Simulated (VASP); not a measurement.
# MnAg2O2 in VASP: reference runs

Reference runs on MnAg2O2: the cell as given.

All numbers are computed with VASP 6.6.1; they aren't measurements. Logs are shortened: lines on timing, memory, paths and dates and some standing lists are left out, and cuts for length are marked.

### 1 The cell of the first run

The cell holds a slab with vacuum, 5 atoms: a = 2.903 Å, b = 3.131 Å, c = 21.211 Å, α = 90.00°, β = 90.00°, γ = 117.62°.

### 2 Single point, PBE, collinear spin, ferromagnetic start (the (0 0 1) slab of MnAgO2, cut from the database cell, not relaxed)

INCAR reads:

```
PREC = Accurate
ENCUT = 520
EDIFF = 1E-7
ISMEAR = -1
SIGMA = 0.05
LREAL = F
LASPH = T
NELM = 150
ALGO = Normal
ISIF = 2
LWAVE = F
LCHARG = F
ISPIN = 2
MAGMOM = 0 0 0 0 4
LORBIT = 11
LMAXMIX = 4
LDIPOL = T
IDIPOL = 3
DIPOL = 0.5 0.5 0.500
GGA = PE
NBANDS = 36
```

KPOINTS reads:

```
regular mesh
0
Gamma
  10 10 1
```

POSCAR reads:

```
MnAg2O2
1.0
    2.9031867512      0.0000000000      0.0000000000
   -1.4515933756      2.7740408469      0.0000000000
    0.0000000000      0.0000000000     21.2114510752
Ag O Mn
2 2 1
Direct
    0.2365712120      0.4731424240      0.3535825990
    0.4731424240      0.9462848480      0.6464174010
    0.2149774630      0.4299549260      0.4518629250
    0.4947361730      0.9894723460      0.5481370750
    0.8548568180      0.7097136360      0.5000000000
```

Potentials or basis: VASP PAW PBE potentials, release 64 (Ag, O, Mn_pv).

The run is started by

```bash
> cat potpaw_PBE.64/Ag/POTCAR potpaw_PBE.64/O/POTCAR potpaw_PBE.64/Mn_pv/POTCAR > POTCAR
> mpirun -np 1 vasp_std > vasp.out
```

OUTCAR:

```text
PREC = Accurate
   ENCUT = 520
   EDIFF = 1E-7
   ISMEAR = -1
   LREAL = F
   LASPH = T
   NELM = 150
   ISIF = 2
   ISPIN = 2
   LORBIT = 11
   GGA = PE

 ion  position               nearest neighbor table
   1  0.237  0.473  0.354-   3 2.09
   2  0.473  0.946  0.646-   4 2.09
   3  0.215  0.430  0.452-   5 1.94   5 1.94   1 2.09   5 2.24
   4  0.495  0.989  0.548-   5 1.94   5 1.94   2 2.09   5 2.24
   5  0.855  0.710  0.500-   4 1.94   4 1.94   3 1.94   3 1.94   3 2.24   4 2.24

  LATTYP: Found a base centered orthorhombic cell.
 ALAT       =     2.9031867512
 B/A-ratio  =     1.9110316246
 C/A-ratio  =     7.3062647680

  Lattice vectors:

 A1 = (   1.4515933756,  -2.7740408469,   0.0000000000)
 A2 = (   1.4515933756,   2.7740408469,   0.0000000000)
 A3 = (   0.0000000000,   0.0000000000,  21.2114510752)

Analysis of symmetry for initial positions (statically):
=====================================================================
 Subroutine PRICEL returns:
 Original cell was already a primitive cell.

 Routine SETGRP: Setting up the symmetry group for a
 base centered orthorhombic supercell.

 Subroutine GETGRP returns: Found  4 space group operations
 (whereof  2 operations were pure point group operations)
 out of a pool of  8 trial point group operations.

The static configuration has the point symmetry C_1h.
 The point group associated with its full space group is C_2h.

Analysis of symmetry for dynamics (positions and initial velocities):
=====================================================================
 Subroutine PRICEL returns:
 Original cell was already a primitive cell.

 Routine SETGRP: Setting up the symmetry group for a
 base centered orthorhombic supercell.

 Subroutine GETGRP returns: Found  4 space group operations
 (whereof  2 operations were pure point group operations)
 out of a pool of  8 trial point group operations.

The dynamic configuration has the point symmetry C_1h.
 The point group associated with its full space group is C_2h.

Analysis of structural, dynamic, and magnetic symmetry:
=====================================================================
 Subroutine PRICEL returns:
 Original cell was already a primitive cell.

 Routine SETGRP: Setting up the symmetry group for a
 base centered orthorhombic supercell.

 Subroutine GETGRP returns: Found  4 space group operations
 (whereof  2 operations were pure point group operations)
 out of a pool of  8 trial point group operations.

The overall configuration has the point symmetry C_1h.
 The point group associated with its full space group is C_2h.

 Subroutine INISYM returns: Found  4 space group operations
 (whereof  2 operations are pure point group operations),
 and found     1 'primitive' translations

----------------------------------------------------------------------------------------

                                     Primitive cell

  volume of cell :     170.8277

  direct lattice vectors                    reciprocal lattice vectors
     2.903186751  0.000000000  0.000000000     0.344449078  0.180242479  0.000000000
    -1.451593376  2.774040847  0.000000000     0.000000000  0.360484959  0.000000000
     0.000000000  0.000000000 21.211451075     0.000000000  0.000000000  0.047144347

  length of vectors
     2.903186751  3.130882615 21.211451075     0.388757661  0.360484959  0.047144347

  position of ions in fractional coordinates (direct lattice)
     0.236571212  0.473142424  0.353582599
     0.473142424  0.946284848  0.646417401
     0.214977463  0.429954926  0.451862925
     0.494736173  0.989472346  0.548137075
     0.854856818  0.709713636  0.500000000

  ion indices of the primitive-cell ions
   primitive index   ion index
                 1           1
                 2           2
                 3           3
                 4           4
                 5           5

----------------------------------------------------------------------------------------

 KPOINTS: regular mesh

Automatic generation of k-mesh.
 Grid dimensions read from file:
 generate k-points for:   10   10    1

 Generating k-lattice:

  Cartesian coordinates                     Fractional coordinates (reciprocal lattice)
     0.034444908  0.018024248  0.000000000     0.100000000  0.000000000  0.000000000
     0.000000000  0.036048496  0.000000000     0.000000000  0.100000000  0.000000000
     0.000000000  0.000000000  0.047144347     0.000000000  0.000000000  1.000000000

  Length of vectors
     0.038875766  0.036048496  0.047144347

  Shift w.r.t. Gamma in fractional coordinates (k-lattice)
     0.000000000  0.000000000  0.000000000

 Subroutine IBZKPT returns following result:
 ===========================================

 Found     31 irreducible k-points:

 Following reciprocal coordinates:
            Coordinates               Weight
  0.000000  0.000000  0.000000      1.000000
  0.100000 -0.000000  0.000000      4.000000
  0.200000 -0.000000  0.000000      4.000000
  0.300000  0.000000  0.000000      4.000000
  0.400000  0.000000  0.000000      4.000000
  0.500000  0.000000  0.000000      2.000000
[... 16 lines left out ...]
  0.000000  0.300000  0.000000      2.000000
  0.100000  0.300000  0.000000      4.000000
 [... further k-points ...]
   k-points           NKPTS =     31   k-points in BZ     NKDIM =     31   number of bands    NBANDS=     36
   number of dos      NEDOS =    301   number of ions     NIONS =      5
   total plane-waves  NPLWV =  92160
   dimension x,y,z NGX =    24 NGY =   24 NGZ =  160
   dimension x,y,z NGXF=    48 NGYF=   48 NGZF=  320
   ions per type =               2   2   1
   NGX,Y,Z   is equivalent  to a cutoff of  13.74, 12.74, 12.54 a.u.
   NGXF,Y,Z  is equivalent  to a cutoff of  27.49, 25.49, 25.08 a.u.
 SYSTEM =  unknown system
   PREC   = accura    normal or accurate (medium, high low for compatibility)
   ISTART =      0    job   : 0-new  1-cont  2-samecut
   ICHARG =      2    charge: 1-file 2-atom 10-const
   ISPIN  =      2    spin polarized calculation?
   LNONCOLLINEAR =      F non collinear calculations
   LSORBIT =      F    spin-orbit coupling
   LASPH  =      T    aspherical Exc in radial PAW
   ENCUT  =  520.0 eV  38.22 Ry    6.18 a.u.   5.40  5.82 39.44*2*pi/ulx,y,z
   NELM   =    150;   NELMIN=  2; NELMDL= -5     # of ELM steps
   EDIFF  = 0.1E-06   stopping-criterion for ELM
   LREAL  =      F    real-space projection
   EDIFFG = 0.1E-05   stopping-criterion for IOM
   NSW    =      0    number of steps for IOM
   IBRION =     -1    ionic relax: 0-MD 1-quasi-New 2-CG
   NFREE  =      0    steps in history (QN), initial steepest desc. (CG)
   ISIF   =      2    stress and relaxation
   ISYM   =      2    0-nonsym 1-usesym 2-fastsym
   POTIM  = 0.5000    time-step for ionic-motion
   TEBEG  =    0.0;   TEEND  =   0.0 temperature during run
   PSTRESS=    0.0 pullay stress
   NELECT =      47.0000    total number of electrons
   NUPDOWN=      -1.0000    fix difference up-down
   EMIN   =  10.00;   EMAX   =-10.00  energy-range for DOS
   EFERMI =   0.00;   METHOD = LEGACY
   ISMEAR =    -1;   SIGMA  =   0.05  broadening in eV -4-tet -1-fermi 0-gaus
   EFERMI_NEDOS =   21; number of points for ismear=-14 and -15
   IALGO  =     38    algorithm
   IMIX   =      4    mixing-type and parameters
     AMIX     =   0.40;   BMIX     =  1.00
     AMIX_MAG =   1.60;   BMIX_MAG =  1.00
  volume/ion in A,a.u.               =      34.17       230.56
  Fermi-wavevector in a.u.,A,eV,Ry     =   1.064767  2.012118 15.425326  1.133729
  Thomas-Fermi vector in A             =   2.200297
   LORBIT       =     11    0 simple, 1 ext, 2 COOP (PROOUT), +10 PAW based schemes
   GGA     = PE    functional components
   LHFCALC =     F    Hartree Fock is set to
   AEXX    =    0.0000 exact exchange contribution
   IVDW    =     0    specifies the selected vdW correction
   LEPSILON=     F    determine dielectric tensor
   LRPA    =     F    only Hartree local field effects (RPA)
 spin polarized calculation
  energy-cutoff  :      520.00
  volume of cell :      170.83
 maximum number of plane-waves:      4642
 NGX is ok and might be reduce to    24
   NGX = 11   NGY = 11   NGZ = 79

 dipolmoment           0.000000      0.000000      0.000000 electrons x Angstroem

 number of electron      46.9999999 magnetization       3.5280931

 dipolmoment           0.000000      0.000000     -0.000000 electrons x Angstroem

 Free energy of the ion-electron system (eV)
  ---------------------------------------------------
  ext. energy  EPLUGINS =         0.00000000
  ---------------------------------------------------
  free energy    TOTEN  =       -27.43971493 eV

  energy without entropy =      -27.42739967  energy(sigma->0) =      -27.43355730

 E-fermi :  -0.4631     XC(G=0):  -5.3930

 val. band max:       -0.4753256515   @ k =   0.5000   0.1000   0.0000
 cond. band min:      -0.4533713268   @ k =   0.4000   0.1000   0.0000
 fundamental gap:      0.0219543247
 Fermi energy:        -0.4631133936

 spin component 1

 k-point     1 :       0.0000    0.0000    0.0000
  band No.  band energies     occupation
      1     -51.3364      1.00000
      2     -51.2996      1.00000
      3     -51.2080      1.00000
      4     -20.3383      1.00000
      5     -19.0282      1.00000
      6      -7.9376      1.00000
[... 27 lines left out ...]
     34       6.9459      0.00000
     35       7.8408      0.00000

 k-point     2 :       0.1000   -0.0000    0.0000
  band No.  band energies     occupation
      1     -51.3355      1.00000
      2     -51.3089      1.00000
      3     -51.2091      1.00000
      4     -20.2432      1.00000
      5     -19.0347      1.00000
      6      -7.8084      1.00000
[... 27 lines left out ...]
     34       7.2574      0.00000
     35       8.0473      0.00000
[... 796 lines left out ...]
     34       7.7351      0.00000
     35       7.9463      0.00000

 k-point    24 :       0.1000    0.3000    0.0000
  band No.  band energies     occupation
      1     -51.3459      1.00000
      2     -51.3160      1.00000
      3     -51.2322      1.00000
      4     -19.6560      1.00000
      5     -19.0678      1.00000
      6      -7.6742      1.00000
[... 27 lines left out ...]
     34       7.9497      0.00000
     35       8.3989      0.00000

 [... further k-points ...]

 spin component 2

 k-point     1 :       0.0000    0.0000    0.0000
  band No.  band energies     occupation
      1     -47.7588      1.00000
      2     -47.7131      1.00000
      3     -47.1346      1.00000
      4     -20.2291      1.00000
      5     -18.9622      1.00000
      6      -7.4556      1.00000
[... 27 lines left out ...]
     34       7.1629      0.00000
     35       8.1496      0.00000

 k-point     2 :       0.1000   -0.0000    0.0000
  band No.  band energies     occupation
      1     -47.7702      1.00000
      2     -47.7122      1.00000
      3     -47.1355      1.00000
      4     -20.1361      1.00000
      5     -18.9670      1.00000
      6      -7.3449      1.00000
[... 27 lines left out ...]
     34       7.4741      0.00000
     35       8.3639      0.00000
[... 796 lines left out ...]
     34       7.7771      0.00000
     35       7.9533      0.00000

 k-point    24 :       0.1000    0.3000    0.0000
  band No.  band energies     occupation
      1     -47.7790      1.00000
      2     -47.7278      1.00000
      3     -47.1610      1.00000
      4     -19.5628      1.00000
      5     -18.9925      1.00000
      6      -7.1522      1.00000
[... 27 lines left out ...]
     34       7.9858      0.00000
     35       8.5734      0.00000

 [... further k-points ...]

 [bands above 35 left out]

------------------------ aborting loop because EDIFF is reached ----------------------------------------

 vacuum level on the upper side and lower side of the slab       (xc-potential included)        -0.003        -0.003

  FORCE on cell =-STRESS in cart. coord.  units (eV):
  Direction    XX          YY          ZZ          XY          YZ          ZX
  --------------------------------------------------------------------------------------
  -------------------------------------------------------------------------------------
  Total       -1.6007122     -3.1765471      5.8346685      0.0000000      0.3881834      0.0000000
  in kB      -15.0129363    -29.7925504     54.7228318      0.0000000      3.6407372      0.0000000
  external PRESSURE =       3.3057817 kB  Pullay stress =       0.0000000 kB

 VOLUME and BASIS-vectors are now :
 -----------------------------------------------------------------------------
  energy-cutoff  :      520.00
  volume of cell :      170.83
      direct lattice vectors                 reciprocal lattice vectors
     2.903186751  0.000000000  0.000000000     0.344449078  0.180242479  0.000000000
    -1.451593376  2.774040847  0.000000000     0.000000000  0.360484959  0.000000000
     0.000000000  0.000000000 21.211451075     0.000000000  0.000000000  0.047144347

 POSITION                                       TOTAL-FORCE (eV/Angst)
 -----------------------------------------------------------------------------------
      0.00000      1.31252      7.50000         0.000000      0.067749     -1.417524
      0.00000      2.62503     13.71145        -0.000000     -0.067749      1.417524
     -0.00000      1.19271      9.58467         0.000000     -0.395811      1.424599
      0.00000      2.74484     11.62678         0.000000      0.395811     -1.424599
      1.45159      1.96877     10.60573         0.000000     -0.000000      0.000000
 -----------------------------------------------------------------------------------
    total drift:                               -0.000000     -0.000001     -0.000019

  FREE ENERGIE OF THE ION-ELECTRON SYSTEM (eV)
  ---------------------------------------------------
  free  energy   TOTEN  =       -27.4397149322 eV

  energy  without entropy=      -27.4273996690  energy(sigma->0) =      -27.43355730

 vacuum level on the upper side and lower side of the slab         4.624         4.624

 total charge

# of ion       s       p       d       tot
------------------------------------------
    1        0.368   0.182   9.223   9.773
    2        0.368   0.182   9.223   9.773
    3        1.574   3.420   0.000   4.994
    4        1.574   3.420   0.000   4.994
    5        0.292   6.332   4.883  11.507
--------------------------------------------------
tot          4.176  13.536  23.330  41.041

 magnetization (x)

# of ion       s       p       d       tot
------------------------------------------
    1       -0.001   0.001  -0.010  -0.011
    2       -0.001   0.001  -0.010  -0.011
    3        0.008   0.008   0.000   0.016
    4        0.008   0.008   0.000   0.016
    5        0.035   0.030   3.355   3.421
--------------------------------------------------
tot          0.051   0.046   3.334   3.431
```

Wall time 13 min (1 thread of Intel Xeon Platinum 8375C at 2.90GHz (Ice Lake), shared host); peak memory 0.56 GiB.

What came out:

* Free energy: -27.4397 eV
* Largest force: 1.479 eV/Å
* Band gap on the k mesh: none (metal or under the smearing width)
* Net moment: 3.53 μB per cell
* Site moments: Ag -0.01; O +0.02; Mn +3.42 μB
* Valence electrons inside the program's atomic spheres: Ag 9.77; O 4.99; Mn 11.51

Forces on the atoms (eV/Å):
```
Ag   0.000  0.068 -1.418
Ag   0.000 -0.068  1.418
O    0.000 -0.396  1.425
O    0.000  0.396 -1.425
Mn   0.000  0.000  0.000
```

Levels at points of the mesh, in eV from the Fermi level:
Spin up:
```tsv
k point	band 23	band 24	band 25	band 26	band 27	band 28
(0.00, 0.00, 0.00)	-2.17	-2.13	-0.79	-0.75	0.34	1.68
(0.50, 0.00, 0.00)	-1.65	-1.62	0.13	1.17	2.50	2.51
(0.00, 0.50, 0.00)	-1.88	-1.70	-0.10	1.61	1.93	1.94
```
Spin down:
```tsv
k point	band 18	band 19	band 20	band 21	band 22	band 23	band 24	band 25
(0.00, 0.00, 0.00)	-2.96	-2.85	-2.17	-2.08	-1.49	-0.79	0.68	0.80
(0.50, 0.00, 0.00)	-2.58	-2.56	-1.91	-1.60	0.56	1.30	1.48	2.39
(0.00, 0.50, 0.00)	-2.62	-2.55	-2.05	-1.70	0.67	1.36	1.57	1.94
```

Caveat: semilocal functionals often make such compounds metallic where correlation or magnetic order opens a gap, which also shifts bond lengths; only a ferromagnetic start was run, and an antiferromagnetic order may lie lower in energy.
